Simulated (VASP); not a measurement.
# LaHg (Pm-3m) in VASP: single point with PBEsol+D3(BJ)

Aim: the single point of LaHg with PBEsol+D3(BJ).

Everything below comes from runs of VASP 6.6.1. Logs are shortened: lines on timing, memory, paths and dates and some standing lists are left out, and cuts for length are marked.

**1. The crystal as given**

It takes space group Pm-3m (No. 221, cubic). The conventional cell has a = 3.864 Å, b = 3.864 Å, c = 3.864 Å, α = 90.00°, β = 90.00°, γ = 90.00°. Around La (site symmetry m-3m) lie 8 Hg at 3.35 Å. Hg (site symmetry m-3m) has 8 La at 3.35 Å as nearest neighbours.

**2. Single point, PBEsol+D3(BJ)**

Contents of INCAR:

```
ALGO = Normal ; EDIFF = 1E-6
ENCUT = 520 ; GGA = PS
ISIF = 2 ; ISMEAR = 1
IVDW = 12 ; LASPH = True
LCHARG = False ; LREAL = False
LWAVE = False ; NBANDS = 18
NELM = 80 ; PREC = Accurate
SIGMA = 0.05
```

Contents of KPOINTS:

```
k-points
0
Gamma
  4 4 4
```

Contents of POSCAR:

```
LaHg
1.0
    3.8640000000      0.0000000000      0.0000000000
    0.0000000000      3.8640000000      0.0000000000
    0.0000000000      0.0000000000      3.8640000000
La Hg
1 1
Direct
    0.5000000000      0.5000000000      0.5000000000
    0.0000000000      0.0000000000      0.0000000000
```

Potentials or basis: VASP PAW PBE potentials, release 64 (La, Hg).

Launch:

```bash
$ cat potpaw_PBE.64/La/POTCAR potpaw_PBE.64/Hg/POTCAR > POTCAR
$ mpirun -np 1 vasp_std > vasp.out
```

OUTCAR:

```text
EDIFF = 1E-6
   ENCUT = 520
   GGA = PS
   ISIF = 2
   ISMEAR = 1
   IVDW = 12
   LASPH = True
   LREAL = False
   NELM = 80
   PREC = Accurate
 IVDW          = 12

 ion  position               nearest neighbor table
   1  0.500  0.500  0.500-   2 3.35   2 3.35   2 3.35   2 3.35   2 3.35   2 3.35   2 3.35   2 3.35

   2  0.000  0.000  0.000-   1 3.35   1 3.35   1 3.35   1 3.35   1 3.35   1 3.35   1 3.35   1 3.35

  LATTYP: Found a simple cubic cell.
 ALAT       =     3.8640000000

  Lattice vectors:

 A1 = (   3.8640000000,   0.0000000000,   0.0000000000)
 A2 = (   0.0000000000,   3.8640000000,   0.0000000000)
 A3 = (   0.0000000000,   0.0000000000,   3.8640000000)

Analysis of symmetry for initial positions (statically):
=====================================================================
 Subroutine PRICEL returns:
 Original cell was already a primitive cell.

 Routine SETGRP: Setting up the symmetry group for a
 simple cubic supercell.

 Subroutine GETGRP returns: Found 48 space group operations
 (whereof 48 operations were pure point group operations)
 out of a pool of 48 trial point group operations.

The static configuration has the point symmetry O_h .

Analysis of symmetry for dynamics (positions and initial velocities):
=====================================================================
 Subroutine PRICEL returns:
 Original cell was already a primitive cell.

 Routine SETGRP: Setting up the symmetry group for a
 simple cubic supercell.

 Subroutine GETGRP returns: Found 48 space group operations
 (whereof 48 operations were pure point group operations)
 out of a pool of 48 trial point group operations.

The dynamic configuration has the point symmetry O_h .

 Subroutine INISYM returns: Found 48 space group operations
 (whereof 48 operations are pure point group operations),
 and found     1 'primitive' translations

----------------------------------------------------------------------------------------

                                     Primitive cell

  volume of cell :      57.6914

  direct lattice vectors                    reciprocal lattice vectors
     3.864000000  0.000000000  0.000000000     0.258799172  0.000000000  0.000000000
     0.000000000  3.864000000  0.000000000     0.000000000  0.258799172  0.000000000
     0.000000000  0.000000000  3.864000000     0.000000000  0.000000000  0.258799172

  length of vectors
     3.864000000  3.864000000  3.864000000     0.258799172  0.258799172  0.258799172

  position of ions in fractional coordinates (direct lattice)
     0.500000000  0.500000000  0.500000000
     0.000000000  0.000000000  0.000000000

  ion indices of the primitive-cell ions
   primitive index   ion index
                 1           1
                 2           2

----------------------------------------------------------------------------------------

 KPOINTS: k-points

Automatic generation of k-mesh.
 Grid dimensions read from file:
 generate k-points for:    4    4    4

 Generating k-lattice:

  Cartesian coordinates                     Fractional coordinates (reciprocal lattice)
     0.064699793  0.000000000  0.000000000     0.250000000  0.000000000  0.000000000
     0.000000000  0.064699793  0.000000000     0.000000000  0.250000000  0.000000000
     0.000000000  0.000000000  0.064699793     0.000000000  0.000000000  0.250000000

  Length of vectors
     0.064699793  0.064699793  0.064699793

  Shift w.r.t. Gamma in fractional coordinates (k-lattice)
     0.000000000  0.000000000  0.000000000

 Subroutine IBZKPT returns following result:
 ===========================================

 Found     10 irreducible k-points:

 Following reciprocal coordinates:
            Coordinates               Weight
  0.000000  0.000000  0.000000      1.000000
  0.250000  0.000000  0.000000      6.000000
  0.500000  0.000000  0.000000      3.000000
  0.250000  0.250000  0.000000     12.000000
  0.500000  0.250000  0.000000     12.000000
  0.500000  0.500000  0.000000      3.000000
  0.250000  0.250000  0.250000      8.000000
  0.500000  0.250000  0.250000     12.000000
  0.500000  0.500000  0.250000      6.000000
  0.500000  0.500000  0.500000      1.000000
   k-points           NKPTS =     10   k-points in BZ     NKDIM =     10   number of bands    NBANDS=     18
   number of dos      NEDOS =    301   number of ions     NIONS =      2
   total plane-waves  NPLWV =  27000
   dimension x,y,z NGX =    30 NGY =   30 NGZ =   30
   dimension x,y,z NGXF=    60 NGYF=   60 NGZF=   60
   ions per type =               1   1
   NGX,Y,Z   is equivalent  to a cutoff of  12.91, 12.91, 12.91 a.u.
   NGXF,Y,Z  is equivalent  to a cutoff of  25.81, 25.81, 25.81 a.u.
 SYSTEM =  unknown system
   PREC   = accura    normal or accurate (medium, high low for compatibility)
   ISTART =      0    job   : 0-new  1-cont  2-samecut
   ICHARG =      2    charge: 1-file 2-atom 10-const
   ISPIN  =      1    spin polarized calculation?
   LNONCOLLINEAR =      F non collinear calculations
   LSORBIT =      F    spin-orbit coupling
   LASPH  =      T    aspherical Exc in radial PAW
   ENCUT  =  520.0 eV  38.22 Ry    6.18 a.u.   7.18  7.18  7.18*2*pi/ulx,y,z
   NELM   =     80;   NELMIN=  2; NELMDL= -5     # of ELM steps
   EDIFF  = 0.1E-05   stopping-criterion for ELM
   LREAL  =      F    real-space projection
   EDIFFG = 0.1E-04   stopping-criterion for IOM
   NSW    =      0    number of steps for IOM
   IBRION =     -1    ionic relax: 0-MD 1-quasi-New 2-CG
   NFREE  =      0    steps in history (QN), initial steepest desc. (CG)
   ISIF   =      2    stress and relaxation
   ISYM   =      2    0-nonsym 1-usesym 2-fastsym
   POTIM  = 0.5000    time-step for ionic-motion
   TEBEG  =    0.0;   TEEND  =   0.0 temperature during run
   PSTRESS=    0.0 pullay stress
   NELECT =      23.0000    total number of electrons
   NUPDOWN=      -1.0000    fix difference up-down
   EMIN   =  10.00;   EMAX   =-10.00  energy-range for DOS
   EFERMI =   0.00;   METHOD = LEGACY
   ISMEAR =     1;   SIGMA  =   0.05  broadening in eV -4-tet -1-fermi 0-gaus
   EFERMI_NEDOS =   21; number of points for ismear=-14 and -15
   IALGO  =     38    algorithm
   IMIX   =      4    mixing-type and parameters
     AMIX     =   0.40;   BMIX     =  1.00
     AMIX_MAG =   1.60;   BMIX_MAG =  1.00
  volume/ion in A,a.u.               =      28.85       194.66
  Fermi-wavevector in a.u.,A,eV,Ry     =   1.204889  2.276910 19.752356  1.451757
  Thomas-Fermi vector in A             =   2.340601
   LORBIT       =      0    0 simple, 1 ext, 2 COOP (PROOUT), +10 PAW based schemes
   GGA     = PS    functional components
   LHFCALC =     F    Hartree Fock is set to
   AEXX    =    0.0000 exact exchange contribution
   IVDW    =    12    specifies the selected vdW correction
   LEPSILON=     F    determine dielectric tensor
   LRPA    =     F    only Hartree local field effects (RPA)
 non-spin polarized calculation
 Methfessel and Paxton  Order N= 1 SIGMA  =   0.05
  energy-cutoff  :      520.00
  volume of cell :       57.69
 maximum number of plane-waves:      1596
 NGX is ok and might be reduce to    30
   NGX = 15   NGY = 15   NGZ = 15

 number of electron      22.9999997 magnetization

 Free energy of the ion-electron system (eV)
  ---------------------------------------------------
  ext. energy  EPLUGINS =         0.00000000
  ---------------------------------------------------
  free energy    TOTEN  =        -7.05411734 eV

  energy without entropy =       -7.05367449  energy(sigma->0) =       -7.05396973

 E-fermi :   6.3953     XC(G=0): -10.4529

 val. band max:        6.3765187874   @ k =   0.2500   0.0000   0.0000
 cond. band min:       6.4284376498   @ k =   0.0000   0.0000   0.0000
 fundamental gap:      0.0519188624
 Fermi energy:         6.3952975211

 k-point     1 :       0.0000    0.0000    0.0000
  band No.  band energies     occupation
      1     -26.5908      2.00000
      2     -10.0128      2.00000
      3     -10.0128      2.00000
      4     -10.0128      2.00000
      5      -1.1118      2.00000
      6      -1.1118      2.00000
[... 10 lines left out ...]
     17       8.0914      0.00000
     18       8.0914      0.00000

 k-point     2 :       0.2500    0.0000    0.0000
  band No.  band energies     occupation
      1     -26.5660      2.00000
      2     -10.3708      2.00000
      3      -9.9918      2.00000
      4      -9.9918      2.00000
      5      -1.0549      2.00000
      6      -0.8716      2.00000
[... 10 lines left out ...]
     17       8.1525      0.00000
     18       8.1532      0.00000

 k-point     3 :       0.5000    0.0000    0.0000
  band No.  band energies     occupation
      1     -26.5410      2.00000
      2     -10.6965      2.00000
      3      -9.9707      2.00000
      4      -9.9707      2.00000
      5      -0.9964      2.00000
      6      -0.7016      2.00000
[... 10 lines left out ...]
     17       8.2140      0.00000
     18       8.2512      0.00000

 k-point     4 :       0.2500    0.2500    0.0000
  band No.  band energies     occupation
      1     -26.5424      2.00000
      2     -10.3487      2.00000
      3     -10.2902      2.00000
      4      -9.9617      2.00000
      5      -0.9713      2.00000
      6      -0.8256      2.00000
[... 10 lines left out ...]
     17       8.2159      0.00000
     18       8.2596      0.00000

 k-point     5 :       0.5000    0.2500    0.0000
  band No.  band energies     occupation
      1     -26.5185      2.00000
      2     -10.6217      2.00000
      3     -10.2676      2.00000
      4      -9.9312      2.00000
      5      -0.9504      2.00000
      6      -0.8988      2.00000
[... 10 lines left out ...]
     17       8.2834      0.00000
     18       8.4062      0.00000

 k-point     6 :       0.5000    0.5000    0.0000
  band No.  band energies     occupation
      1     -26.4958      2.00000
      2     -10.5446      2.00000
      3     -10.5446      2.00000
      4      -9.8909      2.00000
      5      -1.0599      2.00000
      6      -1.0118      2.00000
[... 10 lines left out ...]
     17       8.3984      0.00000
     18       8.4363      0.00000

 k-point     7 :       0.2500    0.2500    0.2500
  band No.  band energies     occupation
      1     -26.5192      2.00000
      2     -10.3036      2.00000
      3     -10.2648      2.00000
      4     -10.2648      2.00000
      5      -0.8522      2.00000
      6      -0.7869      2.00000
[... 10 lines left out ...]
     17       8.2281      0.00000
     18       8.3432      0.00000

 k-point     8 :       0.5000    0.2500    0.2500
  band No.  band energies     occupation
      1     -26.4958      2.00000
      2     -10.5703      2.00000
      3     -10.2392      2.00000
      4     -10.2313      2.00000
      5      -0.9504      2.00000
      6      -0.8257      2.00000
[... 10 lines left out ...]
     17       8.3029      0.00000
     18       8.3125      0.00000

 k-point     9 :       0.5000    0.5000    0.2500
  band No.  band energies     occupation
      1     -26.4730      2.00000
      2     -10.5180      2.00000
      3     -10.5180      2.00000
      4     -10.2025      2.00000
      5      -0.8827      2.00000
      6      -0.8237      2.00000
[... 10 lines left out ...]
     17       8.3515      0.00000
     18       8.3598      0.00000

 k-point    10 :       0.5000    0.5000    0.5000
  band No.  band energies     occupation
      1     -26.4499      2.00000
      2     -10.4911      2.00000
      3     -10.4911      2.00000
      4     -10.4911      2.00000
      5      -0.7381      2.00000
      6      -0.7381      2.00000
[... 10 lines left out ...]
     17       8.3537      0.00000
     18       8.3537      0.00000

------------------------ aborting loop because EDIFF is reached ----------------------------------------

 Edisp (eV)   -0.96950

 E8    (eV) :    -0.7152

  FORCE on cell =-STRESS in cart. coord.  units (eV):
  Direction    XX          YY          ZZ          XY          YZ          ZX
  --------------------------------------------------------------------------------------
  -------------------------------------------------------------------------------------
  Total      -1.79322    -1.79322    -1.79322     0.00000     0.00000    -0.00000
  in kB     -49.80045   -49.80045   -49.80045     0.00000     0.00000    -0.00000
  external pressure =      -49.80 kB  Pullay stress =        0.00 kB

 VOLUME and BASIS-vectors are now :
 -----------------------------------------------------------------------------
  energy-cutoff  :      520.00
  volume of cell :       57.69
      direct lattice vectors                 reciprocal lattice vectors
     3.864000000  0.000000000  0.000000000     0.258799172  0.000000000  0.000000000
     0.000000000  3.864000000  0.000000000     0.000000000  0.258799172  0.000000000
     0.000000000  0.000000000  3.864000000     0.000000000  0.000000000  0.258799172

 POSITION                                       TOTAL-FORCE (eV/Angst)
 -----------------------------------------------------------------------------------
      1.93200      1.93200      1.93200         0.000000      0.000000      0.000000
      0.00000      0.00000      0.00000         0.000000      0.000000      0.000000
 -----------------------------------------------------------------------------------
    total drift:                                0.000000     -0.000000     -0.000000

  FREE ENERGIE OF THE ION-ELECTRON SYSTEM (eV)
  ---------------------------------------------------
  free  energy   TOTEN  =        -8.0236183064 eV

  energy  without entropy=       -8.0231754507  energy(sigma->0) =       -8.02347069
```

Wall time 14 s (1 thread of Intel Xeon Platinum 8488C (Sapphire Rapids), shared host); peak memory 0.18 GiB.

What came out:

```yaml
Free_energy: -8.0236 eV
Pressure: -5.0 GPa
Band_gap_on_the_k_mesh: none (metal or under the smearing width)
Dispersion_energy_per_atom: -0.485 eV
```

Caveat: the k mesh is coarse (spacing up to 0.41 Å⁻¹), so the values aren't converged; the PAW data sets were made with another functional, which shifts forces and pressure a little; pairwise dispersion overbinds metals, which lowers pressure and volume. Spin-orbit coupling is left out, which matters for the levels of Hg, La.
